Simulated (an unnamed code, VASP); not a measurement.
## HfO2: VASP beside the unnamed code

Aim: how closely do two programs agree when they are given the same cell, functional and k mesh? The cell is taken from a series of runs on this material, whose earlier steps may have relaxed, scaled, displaced or heated it; both programs get it as it stands.

Program: the unnamed code. Level of theory: plane waves, with VASP 6.6.1 beside it; PBEsol. Results are calculated unless marked as measured.

## Step 1: The structure

Symmetry: I4/mmm, No. 139, tetragonal system. Conventional cell: a = 3.638 Å, b = 3.638 Å, c = 5.009 Å, α = 90.00°, β = 90.00°, γ = 90.00°. O has 4 Hf at 2.21 Å nearest. Nearest to Hf lie 8 O at 2.21 Å. Farther neighbours and most contacts between anions are not listed.

## Step 2: VASP: zone-centre phonons, PBEsol

Second derivatives magnify differences that forces hide, and they need a tight electronic threshold.

Lines of VASP's logs that name or quote its potential files are left out.

Input file INCAR:

```
SYSTEM = HfO2
PREC = Accurate
ENCUT = 600
EDIFF = 1E-08
NELM = 120
ISMEAR = 0
SIGMA = 0.01
LREAL = .FALSE.
ALGO = Normal
GGA = PS
NBANDS = 17
LASPH = .TRUE.
LORBIT = 11
LWAVE = .FALSE.
LCHARG = .FALSE.
ISIF = 2
IBRION = 8
LEPSILON = .TRUE.
GGA_COMPAT = .FALSE.
EFERMI = MIDGAP
KPAR = 2
```

Input file POSCAR:

```
HfO2
1.0
    0.0000000000      2.5726995422      2.5045324490
    2.5726995422      0.0000000000      2.5045324490
    2.5726995422      2.5726995422      0.0000000000
O Hf
2 1
Direct
    0.2500000000      0.2500000000      0.2500000000
    0.7500000000      0.7500000000      0.7500000000
    0.0000000000      0.0000000000      0.0000000000
```

Input file KPOINTS:

```
Automatic mesh
0
Gamma
8 8 8
0 0 0
```

PAW data sets: O and Hf_pv (PBE family, release 64).

Command:

```sh
> mpirun -np 2 vasp_std
```

Numbers of over 12 decimals in the logs are rounded to 6 here.

Log:

```text
[banner, memory and clock lines left out]
running    2 mpi-ranks, on    1 nodes
 distrk:  each k-point on    1 cores,    2 groups
 distr:  one band on    1 cores,    1 groups

 POSCAR found type information on POSCAR O Hf
 POSCAR found :  2 types and       3 ions
|                                                                             |
|               ----> ADVICE to this user running VASP <----                  |
|                                                                             |
|     You enforced a specific xc type in the INCAR file but a different       |
|     [... a line on the potential file left out ...]
|     I HOPE YOU KNOW WHAT YOU ARE DOING!                                     |
|                                                                             |

 LDA part: xc-table for (Slater+PW92), standard interpolation
 POSCAR, INCAR and KPOINTS ok, starting setup
 FFT: planning ... GRIDC
 FFT: planning ... GRID_SOFT
 FFT: planning ... GRID
 WAVECAR not read
 entering main loop
       N       E                     dE             d eps       ncg     rms          rms(c)
DAV:   1     0.996455259560E+02    0.99646E+02   -0.13698E+04  2006   0.143E+03
DAV:   2    -0.325862181934E+02   -0.13223E+03   -0.12826E+03  2613   0.314E+02
DAV:   3    -0.368334637496E+02   -0.42472E+01   -0.42371E+01  2359   0.504E+01
DAV:   4    -0.368579074250E+02   -0.24444E-01   -0.24438E-01  2582   0.423E+00
DAV:   5    -0.368580673671E+02   -0.15994E-03   -0.15993E-03  2399   0.316E-01    0.472E+01
DAV:   6    -0.317567990594E+02    0.51013E+01   -0.21108E+01  2084   0.321E+01    0.412E+01
DAV:   7    -0.316195711262E+02    0.13723E+00   -0.73469E-01  2237   0.721E+00    0.283E+01
DAV:   8    -0.315841438623E+02    0.35427E-01   -0.29171E-01  2053   0.505E+00    0.806E+00
DAV:   9    -0.315638991651E+02    0.20245E-01   -0.59822E-02  2086   0.215E+00    0.246E+00
DAV:  10    -0.315638146243E+02    0.84541E-04   -0.33447E-03  2421   0.445E-01    0.129E-01
DAV:  11    -0.315638006539E+02    0.13970E-04   -0.16898E-04  2298   0.108E-01    0.162E-01
DAV:  12    -0.315638057099E+02   -0.50560E-05   -0.28212E-05  2218   0.384E-02    0.342E-02
DAV:  13    -0.315638062002E+02   -0.49027E-06   -0.78447E-07  2514   0.753E-03    0.935E-03
DAV:  14    -0.315638062889E+02   -0.88639E-07   -0.65110E-08  2236   0.205E-03    0.163E-03
DAV:  15    -0.315638062776E+02    0.11245E-07   -0.48654E-09  1569   0.522E-04    0.481E-04
DAV:  16    -0.315638062753E+02    0.22796E-08   -0.44798E-10  1065   0.166E-04
   1 F= -.31563806E+02 E0= -.31563806E+02  d E =0.000000E+00
 Linear response reoptimize wavefunctions to high precision
DAV:   1    -0.315638062759E+02   -0.56730E-09   -0.54856E-11  1170   0.633E-05
DAV:   2    -0.315638062759E+02    0.63665E-11   -0.49097E-12  1048   0.208E-05
 Linear response G [H, r] |phi>, progress :
  Direction:   1
       N       E                     dE             d eps       ncg     rms
RMM:   1    -0.901056720960E+02   -0.90106E+02    0.70642E+02  2944   0.189E+02
RMM:   2    -0.899085833443E+02    0.19709E+00   -0.19406E+01  3206   0.293E+01
RMM:   3    -0.899437404324E+02   -0.35157E-01   -0.96763E-01  3976   0.409E+00
RMM:   4    -0.899519574101E+02   -0.82170E-02   -0.56900E-02  4063   0.889E-01
RMM:   5    -0.899529297741E+02   -0.97236E-03   -0.59175E-03  4167   0.214E-01
RMM:   6    -0.899529685518E+02   -0.38778E-04   -0.40702E-04  4103   0.503E-02
RMM:   7    -0.899529716863E+02   -0.31345E-05    0.44217E-04  4101   0.124E-02
RMM:   8    -0.899529712616E+02    0.42471E-06    0.43032E-04  3748   0.340E-03
RMM:   9    -0.899529710597E+02    0.20189E-06    0.21760E-04  3461   0.114E-03
RMM:  10    -0.899529713238E+02   -0.26412E-06    0.12542E-04  3278   0.498E-04
RMM:  11    -0.899529713725E+02   -0.48661E-07    0.48626E-05  2831   0.328E-04
RMM:  12    -0.899529711709E+02    0.20162E-06    0.33852E-05  2487   0.275E-04
RMM:  13    -0.899529709795E+02    0.19136E-06    0.11463E-05  2338   0.262E-04
RMM:  14    -0.899529703208E+02    0.65869E-06    0.24049E-05  2235   0.255E-04
RMM:  15    -0.899529709061E+02   -0.58524E-06    0.61408E-05  2148   0.255E-04
 Linear response G [H, r] |phi>, progress :
  Direction:   2
       N       E                     dE             d eps       ncg     rms
RMM:   1    -0.871392889483E+02   -0.87139E+02    0.68635E+02  2970   0.186E+02
RMM:   2    -0.883839016838E+02   -0.12446E+01   -0.17513E+01  3223   0.281E+01
RMM:   3    -0.884142147539E+02   -0.30313E-01   -0.82683E-01  3959   0.390E+00
RMM:   4    -0.884182425689E+02   -0.40278E-02   -0.53326E-02  4065   0.854E-01
RMM:   5    -0.884187556335E+02   -0.51306E-03   -0.51847E-03  4140   0.209E-01
RMM:   6    -0.884188081234E+02   -0.52490E-04   -0.38308E-04  4092   0.472E-02
RMM:   7    -0.884188117809E+02   -0.36575E-05   -0.24063E-05  4077   0.121E-02
[...]
change of polarisation eV/A/(eV/A) component  1 :     0.810     0.006    -0.002
 dielectric tensor                  component  1 :     5.419     0.035    -0.013
 Linear response to external field, progress :
  Direction:   2
       N       E                     dE             d eps       ncg     rms          rms(c)
RMM:   1    -0.412640950134E+00   -0.41264E+00   -0.17751E+00  6724   0.394E+00
RMM:   2    -0.419729617722E+00   -0.70887E-02   -0.13294E-02  5200   0.694E-01    0.153E+00
[...]
RMM:   2    -0.362728644395E+00    0.11025E-01   -0.10779E-02  7882   0.674E-01    0.648E-01
RMM:   3    -0.364036119968E+00   -0.13075E-02   -0.83299E-04  7546   0.177E-01    0.396E-01
RMM:   4    -0.366141662866E+00   -0.21055E-02   -0.67969E-04  7574   0.172E-01    0.430E-02
RMM:   5    -0.365889199637E+00    0.25246E-03   -0.33300E-05  8560   0.339E-02    0.278E-02
RMM:   6    -0.365858490663E+00    0.30709E-04   -0.15932E-06  9199   0.613E-03    0.256E-02
RMM:   7    -0.365855071660E+00    0.34190E-05   -0.10317E-07  9094   0.156E-03    0.151E-02
RMM:   8    -0.365851275041E+00    0.37966E-05   -0.10619E-07  8738   0.291E-03    0.899E-03
RMM:   9    -0.365854203049E+00   -0.29280E-05   -0.48476E-09  9061   0.425E-04    0.357E-03
RMM:  10    -0.365854695593E+00   -0.49254E-06   -0.74710E-10  9688   0.120E-04    0.342E-04
RMM:  11    -0.365854496865E+00    0.19873E-06    0.29987E-09  9463   0.576E-05    0.849E-04
RMM:  12    -0.365854481680E+00    0.15185E-07   -0.13700E-09 10026   0.244E-05    0.135E-04
RMM:  13    -0.365854485673E+00   -0.39935E-08   -0.58558E-10  9699   0.117E-05    0.267E-05
 first order change of Fermi-energy  -0.10633E-03
 force on displaced ion       1 direction 1 :  -9.203   0.000   0.000
 Born effective charge ion    1 direction 1 :  -2.789   0.000   0.000
 Linear response progress:
  Degree of freedom:   2/  4
       N       E                     dE             d eps       ncg     rms          rms(c)
RMM:   1    -0.374063022437E+00   -0.37406E+00    0.22979E-01  6892   0.373E+00
RMM:   2    -0.362914375109E+00    0.11149E-01   -0.10942E-02  4979   0.666E-01    0.623E-01
RMM:   3    -0.364258591644E+00   -0.13442E-02   -0.80617E-04  4773   0.171E-01    0.383E-01
RMM:   4    -0.366367259492E+00   -0.21087E-02   -0.63154E-04  4771   0.166E-01    0.396E-02
RMM:   5    -0.366115185730E+00    0.25207E-03   -0.31399E-05  5286   0.329E-02    0.264E-02
RMM:   6    -0.366090711668E+00    0.24474E-04   -0.14480E-06  5771   0.603E-03    0.244E-02
RMM:   7    -0.366087592512E+00    0.31192E-05   -0.75791E-08  5718   0.140E-03    0.169E-02
RMM:   8    -0.366084608095E+00    0.29844E-05   -0.13955E-07  5445   0.328E-03    0.110E-02
RMM:   9    -0.366088097983E+00   -0.34899E-05   -0.41447E-09  5511   0.500E-04    0.447E-03
RMM:  10    -0.366088906704E+00   -0.80872E-06    0.12258E-10  5851   0.139E-04    0.298E-04
RMM:  11    -0.366088791142E+00    0.11556E-06    0.95225E-09  5593   0.787E-05    0.114E-03
RMM:  12    -0.366088695164E+00    0.95978E-07    0.12366E-08  6271   0.269E-05    0.253E-04
RMM:  13    -0.366088678738E+00    0.16426E-07   -0.80601E-09  5922   0.133E-05    0.195E-05
RMM:  14    -0.366088679664E+00   -0.92654E-09   -0.82273E-09  5755   0.899E-06    0.339E-05
 first order change of Fermi-energy   0.18473E-03
 force on displaced ion       1 direction 3 :   0.000   0.000 -10.869
 Born effective charge ion    1 direction 3 :   0.000   0.000  -2.697
 Linear response progress:
  Degree of freedom:   3/  4
       N       E                     dE             d eps       ncg     rms          rms(c)
RMM:   1    -0.233604476983E+00   -0.23360E+00    0.21639E+00  3956   0.968E+00
RMM:   2    -0.227328427428E+00    0.62760E-02   -0.28631E-02  4863   0.116E+00    0.756E-01
RMM:   3    -0.226429233754E+00    0.89919E-03   -0.99592E-04  5892   0.159E-01    0.399E-01
RMM:   4    -0.225727559189E+00    0.70167E-03   -0.12350E-04  6366   0.685E-02    0.185E-01
RMM:   5    -0.225324228519E+00    0.40333E-03   -0.22474E-05  6331   0.344E-02    0.179E-02
RMM:   6    -0.225336480480E+00   -0.12252E-04   -0.30945E-06  6595   0.998E-03    0.155E-02
RMM:   7    -0.225340713674E+00   -0.42332E-05   -0.87750E-07  7199   0.260E-03    0.112E-02
RMM:   8    -0.225336463745E+00    0.42499E-05   -0.27538E-06  6173   0.124E-03    0.123E-03
RMM:   9    -0.225335945292E+00    0.51845E-06   -0.24703E-06  7367   0.419E-04    0.511E-04
RMM:  10    -0.225336383315E+00   -0.43802E-06   -0.19957E-06  6711   0.165E-04    0.875E-05
RMM:  11    -0.225336426866E+00   -0.43551E-07   -0.95577E-07  7082   0.717E-05    0.136E-04
RMM:  12    -0.225336431216E+00   -0.43504E-08   -0.61710E-07  7365   0.364E-05    0.511E-05
RMM:  13    -0.225336448462E+00   -0.17246E-07   -0.29525E-07  6606   0.224E-05    0.149E-05
RMM:  14    -0.225336452967E+00   -0.45046E-08   -0.17215E-07  5696   0.155E-05    0.867E-06
RMM:  15    -0.225336456042E+00   -0.30753E-08   -0.82362E-08  4930   0.124E-05    0.491E-06
 first order change of Fermi-energy   0.19283E-03
 force on displaced ion       3 direction 1 :  -3.634   0.000   0.000
 Born effective charge ion    3 direction 1 :   5.578   0.000   0.000
 Linear response progress:
  Degree of freedom:   4/  4
       N       E                     dE             d eps       ncg     rms          rms(c)
RMM:   1    -0.233538460794E+00   -0.23354E+00    0.21371E+00  2498   0.955E+00
RMM:   2    -0.227678996845E+00    0.58595E-02   -0.28599E-02  3028   0.114E+00    0.712E-01
RMM:   3    -0.226806961349E+00    0.87204E-03   -0.96438E-04  3588   0.155E-01    0.372E-01
RMM:   4    -0.226130792485E+00    0.67617E-03   -0.11346E-04  3868   0.655E-02    0.177E-01
RMM:   5    -0.225712775562E+00    0.41802E-03   -0.23528E-05  3851   0.356E-02    0.162E-02
RMM:   6    -0.225725338261E+00   -0.12563E-04   -0.30111E-06  4025   0.996E-03    0.144E-02
RMM:   7    -0.225729376319E+00   -0.40381E-05   -0.24908E-07  4370   0.254E-03    0.102E-02
RMM:   8    -0.225725613620E+00    0.37627E-05   -0.17266E-06  3775   0.121E-03    0.904E-04
RMM:   9    -0.225725120567E+00    0.49305E-06   -0.38679E-06  4451   0.399E-04    0.300E-04
RMM:  10    -0.225725573008E+00   -0.45244E-06   -0.25186E-06  4071   0.154E-04    0.995E-05
RMM:  11    -0.225725637067E+00   -0.64058E-07   -0.12398E-06  4295   0.662E-05    0.115E-04
RMM:  12    -0.225725648479E+00   -0.11412E-07   -0.70304E-07  4425   0.344E-05    0.481E-05
RMM:  13    -0.225725667345E+00   -0.18867E-07   -0.39563E-07  4011   0.213E-05    0.204E-05
RMM:  14    -0.225725671263E+00   -0.39179E-08   -0.20492E-07  3259   0.148E-05    0.109E-05
RMM:  15    -0.225725673754E+00   -0.24907E-08   -0.11198E-07  2863   0.120E-05    0.155E-07
RMM:  16    -0.225725674032E+00   -0.27816E-09   -0.59873E-08  2579   0.106E-05    0.181E-06
 first order change of Fermi-energy  -0.25382E-03
 force on displaced ion       3 direction 3 :   0.000   0.000  -4.000
 Born effective charge ion    3 direction 3 :   0.000   0.000   5.393
 Born effective charges drift removed
 Linear response finished
```

[end of part 1 of 2]

[Lines on the potential files, build, host, timing and source positions are cut from VASP's logs without a mark.]

[Logs are printed without paths, hosts, clocks, repeated set-up lines and the standing remarks that a program may print on its own settings, such as how far it seeks lower states.]

[Hosts, paths, dates, database ids (printed as entryN), source tags and the programs' standing remarks are cut or masked in the printed files.]

[VASP runs that did not converge can be left out without a line of their own.]
